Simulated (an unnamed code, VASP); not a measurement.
# Cross-check of P (black phosphorus) between VASP and the unnamed code, part 2 of 2

Wanted: the spread between two codes on one cell, functional and k mesh. The cell is taken from a series of runs on this material, whose earlier steps may have relaxed, scaled, displaced or heated it; both programs get it as it stands.

VASP 6.6.1 and the unnamed code.

So far. Step 2 (VASP: single point, PBE0): The run ends at a pressure of 0.25 GPa, with forces up to 0.56 eV/Å.

In doubt: the hybrid run may have settled on a false gap or state, so the values of those runs are not to be relied on.

**3. The unnamed code: single point, PBE0**

Level of this step: the unnamed code beside VASP: Kohn-Sham DFT, plane waves, PBE0 (unnamed code).

The unnamed code runs on its default PAW (the set named soft_2) files.

The same cell, functional, mesh and smearing now go to the unnamed code.

input.yaml

```yaml
crystal:
  lattice:
    - [1.6575487507, -5.1303877599, 0.0]
    - [1.6575487507, 5.1303877599, 0.0]
    - [0.0, 0.0, 4.1953448189]
  atoms:
    - { symbol: P, position: [0.105631079, 0.894368921, 0.0726168507] }
    - { symbol: P, position: [0.605631079, 0.394368921, 0.4273831493] }
    - { symbol: P, position: [0.894368921, 0.105631079, 0.9273831493] }
    - { symbol: P, position: [0.394368921, 0.605631079, 0.5726168507] }
basis:
  ecutwfc: 420
  xc_grid: 2
hamiltonian:
  xc: pbe0
kpoints:
  mp_grid: { grid: [6, 6, 5] }
scf:
  occupations: { method: fermi_dirac, width: 0.01 }
  max_iter: 150
output:
  forces: true
  stress: true
checkpoint:
  write: "../P.pbe0.run"
  compress: false
  write_wavefunctions: false
  write_every: 100000
```

The run is started by

```sh
$ dft run input.yaml --threads 8 --pin off --max-ram 13189MiB --backend cpu --events-out ev --progress --plain --runs-dir out
```

Numbers of over 12 decimals in the logs are rounded to 6 here.

Log:

```text
Warning: output.stress: scf.convergence.dr2_threshold = 1e-7 eV (the SCF's general default) is looser than the 4e-10 eV advised for a printed stress (1e-10 eV for each atom of the cell: 4). What an SCF threshold leaves in a stress goes as its square root, and in the free energy as the threshold itself, and one threshold admits the most on a small cell: [figures from the program's tests cut] Set scf.convergence.dr2_threshold to 4e-10 eV or tighter. The threshold is an SCF's pass mark: one that does not reach it within its budget of iterations ends unconverged, or closes short of it on a stop that the run arms, and scf.convergence.dr2_threshold's page says what that costs each kind of run
Warning: output.stress: scf.exx.energy_threshold = 1e-6 eV is looser than the 4e-8 eV advised for a stress under a hybrid functional (1e-8 eV for each atom of the cell: 4). Every SCF of the exchange loop can meet its threshold on dr2 while the loop round them stops early: no threshold on dr2 bounds what that leaves in the stress. Set scf.exx.energy_threshold to 4e-8 eV or tighter. The threshold is the loop's pass mark: a loop that does not reach it within its budget of cycles ends unconverged, and scf.exx.energy_threshold's page has the law
Engine: dft, x86_64-unknown-linux-gnu
Pseudopotentials: kind: paw
Pseudopotential: P, paw, valence charge 5, recommended cutoff 420 eV (normal), P.paw
Functional definition: PBE0
  parameter a = 0.25
  parameter kappa = 0.804
  parameter beta = 0.066725
  exchange = (1 - a)*pbe_x(kappa = kappa, mu = beta*pi^2/3) + a*exact_x
  correlation = pbe_c(beta = beta)
Crystal: 4 atoms, lattice volume = 71.353 Å³
Basis set: ecut = 420 eV, 1383 PW (Γ), exchange–correlation on 80×80×60 points (8 copies of the dense FFT grid, shifted against one another)
Bands: 14, of which v1, the nominal top of the filled ones, is band 10 counted from 1 (9 counted from 0)
Symmetry: 8 space group operations
Space group: Cmce (ITA 64), of the structure as read, at distance tolerance 4.1e-5 Å
k-points: 39 of 180
Non-local potential: P, projectors of the file, l = 0: 2, l = 1: 2, l = 2: 2
PAW form: soft (Blöchl's): semilocal exchange-correlation on the pseudo side does not see the compensation charge
PAW frozen core: P, regenerated for the run's functional, and the local potential with it (the file was generated under x = pbe(κ = 0.804, μ = 0.219515), c = pbe(β = 0.066725))
PAW one-centre angular grid: P, 110 points (default); XC on 64 Gauss nodes
Initial density: superposition of atomic densities (neutral atoms: chi_scale 0, normalization atom), corrected by the library's trained network
Initial wavefunctions: pseudopotential atomic-orbital guess
Functional: x = pbe(κ = 0.804, μ = 0.219515), c = pbe(β = 0.066725), warm-up for x = 0.75 pbe(κ = 0.804, μ = 0.219515) + 0.25 exact, c = pbe(β = 0.066725)
SCF iter   1: F=—  HF=-3022.572141 eV  |F-HF|=—  |Δ(HF+E_count)|=         —  Δρ=2.53e-3  dr2=3.24e-3  ethr=1.77e-3  ⟨swp⟩=8.7  Hψ=2795  notcnv=0
preconditioner: auto → none  [insulator: Δε(μ)=0.235 eV  Ē_g=9.026 eV  σ=0.010 eV  W_gap=0.50  n_scr=12 (ndim 8)  ℏωp=19.7 eV  f_vac=0.000  D(μ)=1.13/eV (n_scr^D=4)]
SCF iter   2: F=—  HF=-3022.572406 eV  |F-HF|=—  |Δ(HF+E_count)|=   2.65e-4  Δρ=1.11e-3  dr2=6.80e-4  ethr=1.62e-5  ⟨swp⟩=4.8  Hψ=1710  notcnv=0  defer=31
SCF iter   3: F=—  HF=-3022.572434 eV  |F-HF|=—  |Δ(HF+E_count)|=   2.82e-5  Δρ=5.66e-4  dr2=1.64e-4  ethr=3.40e-6  ⟨swp⟩=3.4  Hψ=1432  notcnv=0  defer=8
iter 4 solved again at ethr=1.39e-8 eV; its pass at ethr=8.19e-7 eV (dr2=2.77e-6 eV) is discarded
SCF iter   4: F=—  HF=-3022.572455 eV  |F-HF|=—  |Δ(HF+E_count)|=   2.06e-5  Δρ=7.46e-5  dr2=2.87e-6  ethr=1.39e-8  ⟨swp⟩=3.4  Hψ=2268  notcnv=0  defer=1
SCF iter   5: F=—  HF=-3022.572456 eV  |F-HF|=—  |Δ(HF+E_count)|=   6.65e-7  Δρ=1.78e-5  dr2=1.75e-7  ethr=1.39e-8  ⟨swp⟩=3.0  Hψ=1146  notcnv=0  defer=1
SCF iter   6: F=—  HF=-3022.572456 eV  |F-HF|=—  |Δ(HF+E_count)|=   1.17e-7  Δρ=3.45e-6  dr2=1.11e-8  ethr=8.77e-10  ⟨swp⟩=3.1  Hψ=1221  notcnv=0  defer=1
SCF iter   7: F=-3022.572456 eV  HF=-3022.572456 eV  |F-HF|=1.55e-11  |Δ(HF+E_count)|=   4.11e-9  Δρ=6.05e-7  dr2=1.18e-10  ethr=5.55e-11  ⟨swp⟩=3.0  Hψ=1141  notcnv=0  defer=1
SCF 1 converged in 7 iterations: F = -3022.572456 eV  dr2 = 1.18e-10
  greatest PAW one-centre occupation: 0.811 electrons in one spin orbital (limit 2), on the P atom at site 3 (counted from 0), in its partial waves of l = 0
Initial density: handed on by an earlier stage of this run
Initial wavefunctions: those handed on with the density
Functional: x = 0.75 pbe(κ = 0.804, μ = 0.219515) + 0.25 exact, c = pbe(β = 0.066725)
Frozen-core exchange: fock
iter 1 solved again at ethr=5.02e-5 eV; its pass at ethr=1.00e-1 eV (dr2=1.00e-2 eV) is discarded
SCF iter   1: F=—  HF=-3025.051250 eV  |F-HF|=—  |Δ(HF+E_count)|=         —  Δρ=4.35e-3  dr2=1.42e-2  ethr=5.02e-5  ⟨swp⟩=4.4  Hψ=2876  notcnv=0
preconditioner: auto → none  [insulator: Δε(μ)=0.461 eV  Ē_g=11.187 eV  σ=0.010 eV  W_gap=1.00  n_scr=12 (ndim 8)  ℏωp=19.7 eV  f_vac=0.000  D(μ)=0.00/eV (n_scr^D=0)]
[...]
SCF 2 converged in 5 iterations: F = -3025.046376 eV  dr2 = 5.28e-8
[...]
SCF 3 stopped early in 4 iterations: F = -3025.070324 eV  dr2 = 1.31e-5
  Residual-converged pass: ⟨swp⟩=4.4  Hψ=1727  notcnv=0  max |occ|·‖R‖ = 6.6e-6 eV (tolerance 6.7e-6 eV)  dr2=1.32e-5  dr2_onsite=5.65e-8  max |Δocc| = 7.0e-18
  greatest PAW one-centre occupation: 0.807 electrons in one spin orbital (limit 2), on the P atom at site 3 (counted from 0), in its partial waves of l = 0
hybrid outer 2: dexx = +1.326e-3 eV, tail = 3.86e-4 eV, Δε = 3.98e-1 eV (about 2.55e-2 eV left of the loop's levels), ΔF = 7.56e-2 eV/Å (tail 2.65e-2)
Frozen-core exchange: fock
[...]
preconditioner: auto → none  [insulator: Δε(μ)=0.540 eV  Ē_g=11.220 eV  σ=0.010 eV  W_gap=1.00  n_scr=12 (ndim 8)  ℏωp=19.7 eV  f_vac=0.000  D(μ)=0.00/eV (n_scr^D=0)]
SCF iter   2: F=—  HF=-3025.070180 eV  |F-HF|=—  |Δ(HF+E_count)|=   7.00e-7  Δρ=1.22e-5  dr2=1.44e-5  ethr=1.19e-8  ⟨swp⟩=3.0  Hψ=1158  notcnv=0
SCF iter   3: F=—  HF=-3025.070403 eV  |F-HF|=—  |Δ(HF+E_count)|=   2.23e-4  Δρ=3.47e-5  dr2=1.38e-6  ethr=3.54e-10  ⟨swp⟩=5.0  Hψ=1893  notcnv=0
SCF iter   4: F=—  HF=-3025.070403 eV  |F-HF|=—  |Δ(HF+E_count)|=   4.24e-7  Δρ=3.41e-6  dr2=2.15e-7  ethr=3.54e-10  ⟨swp⟩=4.0  Hψ=1570  notcnv=0
SCF iter   5: F=—  HF=-3025.070404 eV  |F-HF|=—  |Δ(HF+E_count)|=   1.47e-6  Δρ=8.64e-6  dr2=6.76e-8  ethr=2.22e-11  ⟨swp⟩=5.1  Hψ=2086  notcnv=0  defer=1
SCF iter   6: F=—  HF=-3025.070404 eV  |F-HF|=—  |Δ(HF+E_count)|=   2.03e-8  Δρ=4.55e-7  dr2=1.27e-8  ethr=2.22e-11  ⟨swp⟩=4.0  Hψ=1426  notcnv=0
Mixer restart at iter 6: flushing history
SCF iter   7: F=—  HF=-3025.070404 eV  |F-HF|=—  |Δ(HF+E_count)|=   7.63e-8  Δρ=2.44e-6  dr2=4.99e-9  ethr=1.27e-12  ⟨swp⟩=5.2  Hψ=1898  notcnv=0  defer=1
SCF iter   8: F=-3025.070404 eV  HF=-3025.070404 eV  |F-HF|=3.68e-10  |Δ(HF+E_count)|=   4.89e-9  Δρ=1.10e-6  dr2=7.90e-10  ethr=1.27e-12  ⟨swp⟩=4.4  Hψ=1628  notcnv=0  defer=2
SCF 4 converged in 8 iterations: F = -3025.070404 eV  dr2 = 7.90e-10
  Residual-converged pass: ⟨swp⟩=3.0  Hψ=1026  notcnv=0  max |occ|·‖R‖ = 2.7e-7 eV (tolerance 2.7e-7 eV)  dr2=7.91e-10  dr2_onsite=1.17e-11  max |Δocc| = 1.2e-20
hybrid outer 3: dexx = +9.804e-6 eV, tail = 2.17e-6 eV, Δε = 6.51e-3 eV (about 6.37e-5 eV left of the loop's levels), ΔF = 4.85e-3 eV/Å (tail 1.70e-3)
Frozen-core exchange: fock
SCF iter   1: F=—  HF=-3025.070404 eV  |F-HF|=—  |Δ(HF+E_count)|=         —  Δρ=1.21e-6  dr2=8.01e-10  ethr=8.12e-11  ⟨swp⟩=6.3  Hψ=1529  notcnv=0
preconditioner: auto → none  [insulator: Δε(μ)=0.538 eV  Ē_g=11.221 eV  σ=0.010 eV  W_gap=1.00  n_scr=12 (ndim 8)  ℏωp=19.7 eV  f_vac=0.000  D(μ)=0.00/eV (n_scr^D=0)]
SCF iter   2: F=-3025.070404 eV  HF=-3025.070404 eV  |F-HF|=5.37e-11  |Δ(HF+E_count)|=  2.03e-10  Δρ=5.66e-7  dr2=1.39e-10  ethr=3.98e-12  ⟨swp⟩=3.0  Hψ=1012  notcnv=0  defer=6
SCF 5 converged in 2 iterations: F = -3025.070404 eV  dr2 = 1.39e-10
  Residual-converged pass: ⟨swp⟩=3.8  Hψ=1363  notcnv=0  max |occ|·‖R‖ = 2.7e-7 eV (tolerance 2.7e-7 eV)  dr2=1.42e-10  dr2_onsite=3.45e-12  max |Δocc| = 2.4e-22
  greatest PAW one-centre occupation: 0.807 electrons in one spin orbital (limit 2), on the P atom at site 2 (counted from 0), in its partial waves of l = 0
hybrid outer 4: dexx = +6.881e-11 eV, tail = 2.86e-10 eV, Δε = 2.39e-5 eV (about 1.17e-5 eV left of the loop's levels), ΔF = 1.96e-5 eV/Å (tail 4.56e-5)
WARN: The gap between the highest filled level (band 9 at k=36, 8.173 eV) and the lowest unfilled level (band 10 at k=36, 8.711 eV) of the accepted state, 0.538 eV, is under twice the 0.359 eV by which the exchange kernel's term at q+G=0 lowers a full level on this exchange mesh (bands and k-points counted from 0, the k-points as the SCF solved them, reduced by symmetry). The two levels stand at one k-point, and across its cell the momentum couples them by less than the term lowers a full one, as the partners into which spin-orbit coupling or a strain splits one shell or, near the whole of exact exchange, an s and a p level; [rest of the remark cut]
hybrid SCF converged: 4 outer / 19 inner (+7 warm-up), last move |dexx| = 6.88e-11 eV, tail = 2.86e-10 eV
Stability not checked: this state was not tested for a lower state beside it, because the functional holds exact exchange (a hybrid, or Hartree-Fock), whose exchange loop this test does not read (fock_operator; see scf.lower_state_search)
Free energy (F): -3025.070404 eV
Frozen-core exchange: fock
Harris-Foulkes:  -3025.070404 eV  (|F-HF|=5.37e-11)
Internal energy: -3025.070404 eV  (E = F + TS)
E sigma→0 (E₀):  -3025.070404 eV
Fermi energy:    8.441718 eV
--- Per-component energies (eV) ---
  E_band       = 4.397341
  E_kinetic    = 280.637182
  E_local      = -228.972389  (includes V_loc(G=0)·N_el)
  E_nonlocal   = 134.032866
  E_hartree    = 59.771578
  E_xc         = -190.889753
  E_vxc        = -189.473804  (∫ρ·V_xc dr)
  E_exx        = -40.283863  (= α·E_x^exact, valence–valence)
  E_paw        = -2294.179322  (= ΣΔE_a)
  E_vpaw       = -30.801918  (= ΣTr[D̂ρ^β])
  E_aug_tail   = 0.000013  (compensation charges beyond the density's cutoff)
  E_ewald      = -744.901513
  E_core_change = -0.285204  (= ΣΔE_core)
  E_smearing   = -0.000000  (= −TS)
  E_closure    = 0.000000  (closes the sum)
  Σ components = -3025.070404   (vs F -3025.070404, Δ=-4.55e-13)
--- Forces (eV/Å), atoms counted from 1 ---
  atom   1  P      0.00000000     0.34190819     0.33025657
  atom   2  P      0.00000000     0.34190819    -0.33025657
  atom   3  P      0.00000000    -0.34190819    -0.33025657
  atom   4  P      0.00000000    -0.34190819     0.33025657
  max |Σ_I F_I| component: 5.55e-17 eV/Å
--- Stress (GPa, compression-positive) ---
        1.568876       0.000000       0.000000
        0.000000       0.001982       0.000000
        0.000000       0.000000       1.191169
  P = ⅓ Tr σ = 0.9207 GPa (9.207 kbar)
--- Band table (eV; the first three rows and the last of 39) ---
  k-point 0: bands = [... 6 lower, 3.2914, 4.5244, 4.8837, 6.2362, 10.0013, 10.3532]
  k-point 1: bands = [... 6 lower, 3.5088, 4.8710, 4.9505, 6.3978, 10.4429, 10.8420]
  k-point 2: bands = [... 6 lower, 4.0669, 4.6405, 5.7975, 7.4988, 10.2849, 10.8568]
  k-point 38: bands = [... 6 lower, 4.7004, 4.9214, 6.0395, 7.2589, 10.0043, 10.5987]
  guard bands above this table: 2 of the run's 14 bands. The solve was not asked for them (output.publish_guard_bands: true or output.eigenvalues: true publishes all)
```

Run time: 22 s. Hardware: 8 threads of Intel Xeon 6975P-C (Granite Rapids), shared host.

The run ends at a pressure of 0.92 GPa, with forces up to 0.48 eV/Å.

**4. Differences**

Known differences besides the potentials themselves: exact exchange at q = 0 is treated differently, which shows on coarse meshes; VASP keeps PBE cores, the unnamed code makes them for the functional; the cutoff is 420 eV in the unnamed code and 400 eV in VASP; VASP takes a coarser grid for exact exchange (PRECFOCK = Fast). Total energies have different zeros and are not compared.

The two programs side by side:

| quantity | unnamed code | VASP | difference |
| --- | --- | --- | --- |
| pressure (GPa) | 0.92 | 0.25 | +0.67 |
| gap on the k mesh (eV) | 0.538 | 0.581 | -0.043 |

Forces (eV/Å; atoms numbered as in POSCAR):

| atom | unnamed code x, y, z | VASP x, y, z |
| --- | --- | --- |
| P1 | 0.000, 0.342, 0.330 | 0.000, 0.403, 0.391 |
| P2 | 0.000, 0.342, -0.330 | 0.000, 0.403, -0.391 |
| P3 | 0.000, -0.342, -0.330 | 0.000, -0.403, -0.391 |
| P4 | 0.000, -0.342, 0.330 | 0.000, -0.403, 0.391 |

The forces differ by 50 meV/Å r.m.s., which is 15.3 % of the r.m.s. force of 0.324 eV/Å (both taken over all components). A gap on the mesh is an upper bound, since the band edges may lie between its points.

**5. Outcome**

```yaml
r_m_s_force_difference_single_point_pbe0: 15 % of the r.m.s. force
difference_in_pressure_single_point_pbe0: 0.67 GPa
difference_in_gap_on_the_k_mesh_single_point_pbe0: -0.043 eV
```

What this shows: The r.m.s. force difference is 15 % of the r.m.s. force (single point, PBE0), beyond the 3 % picked in this series as the mark of a large difference. What causes the difference of the single point, PBE0 pair stays open here. How closely two codes agree says nothing of how well the functional describes the real material.

[Lines on the potential files, build, host, timing and source positions are cut from VASP's logs without a mark.]

[Logs are printed without paths, hosts, clocks, repeated set-up lines and the standing remarks that a program may print on its own settings, such as how far it seeks lower states.]

[Hosts, paths, dates, database ids (printed as entryN), source tags and the programs' standing remarks are cut or masked in the printed files.]

[VASP runs that did not converge can be left out without a line of their own.]
